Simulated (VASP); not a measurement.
# PbS: energy above the fitted minimum against volume, fitted and tested on a withheld row

System: PbS, 2 Pb and 2 S in the cell, space group Cmcm. From the study “PbS with SCAN: from relaxation to properties”.

Method: Birch-Murnaghan fit, SCAN; plane waves and PAW (VASP 6.6.1). Spin-orbit coupling is left out, and with elements this heavy it would split and shift bands near the edges, and it can change the kind of a small gap. No search among competing phases was made, and a listed structure need not be the one stable at ambient conditions. All values are for a static lattice at zero temperature.

The table, with one value held back:

| volume (Å³/atom) | energy above the fitted minimum (eV/atom) |
| --- | --- |
| 24.732 | 0.01875 |
| 25.258 | 0.00812 |
| 25.784 | 0.00197 |
| 26.31 | ? |
| 26.836 | 0.00179 |
| 27.363 | 0.00701 |
| 27.889 | 0.01536 |

**Question.** Fit the rows given and predict the energy above the fitted minimum at volume = 26.31 Å³/atom.

**Law.** Energy against volume follows the Birch–Murnaghan form, which is a polynomial in the Eulerian strain: third order, a cubic in t = (V/26.31)^(−2/3) − 1. In symbols, E = c0 + c1 t + c2 t² + c3 t³, with energy above the fitted minimum in eV/atom.

**Fit.** Least squares on 6 rows gives c0 = 2.3857e-6, c1 = 0.0032732, c2 = 10.5865 and c3 = -1.94705.

| volume (Å³/atom) | t | computed | fit | computed − fit |
| --- | --- | --- | --- | --- |
| 24.732 | 0.042096 | 0.01875 | 0.018755 | -0.000005 |
| 25.258 | 0.027578 | 0.00812 | 0.008103 | 0.000017 |
| 25.784 | 0.013554 | 0.00197 | 0.001987 | -0.000017 |
| 26.836 | -0.01311 | 0.00179 | 0.001783 | 0.000007 |
| 27.363 | -0.025823 | 0.00701 | 0.007010 | 0.000000 |
| 27.889 | -0.03811 | 0.01536 | 0.015361 | -0.000001 |

The slope vanishes at t = -1.55e-4, so the minimum lies at V = 26.31 × (1 + t)^(−3/2) = 26.32 Å³/atom. There B = V d²E/dV² = (4/9)(1 + t)² (d²E/dt²) / V = 57.3 GPa.

**Prediction.** At volume = 26.31 Å³/atom, t = 0, so the law predicts 0.000002 eV/atom. The computed value is -0.00001 eV/atom, 0.000012 below the prediction. The row lies between fitted rows, so this is an interpolation. The miss is about equal to the rms residual of the fit, 0.000010.

Wall times in the study that this comes from, which may hold more runs than are used here (VASP, SCAN, PbS, 4 atoms, cutoff 400 eV), all on 4 MPI ranks of Intel Xeon 6975P-C (Granite Rapids), shared host:

| run | k-mesh | runs | wall time |
| --- | --- | --- | --- |
| cell relaxation | 6×5×6 | 2 | 39 s to 3.8 min each |
| SCF | 6×5×6 | 8 | 36 to 45 s each |
| SCF and bands | 6×5×6 | 1 | 2.6 min |
| SCF and DOS | 9×8×9 | 1 | 2.6 min |

[Hosts, paths, dates, database ids (printed as entryN), source tags and the programs' standing remarks are cut or masked in the printed files.]

[A measured line is paired with the nearest computed mode of its activity, which favours agreement.]

[In band tables of VASP the shares of atoms and orbitals are scaled to a sum of 1 inside the atoms' spheres.]
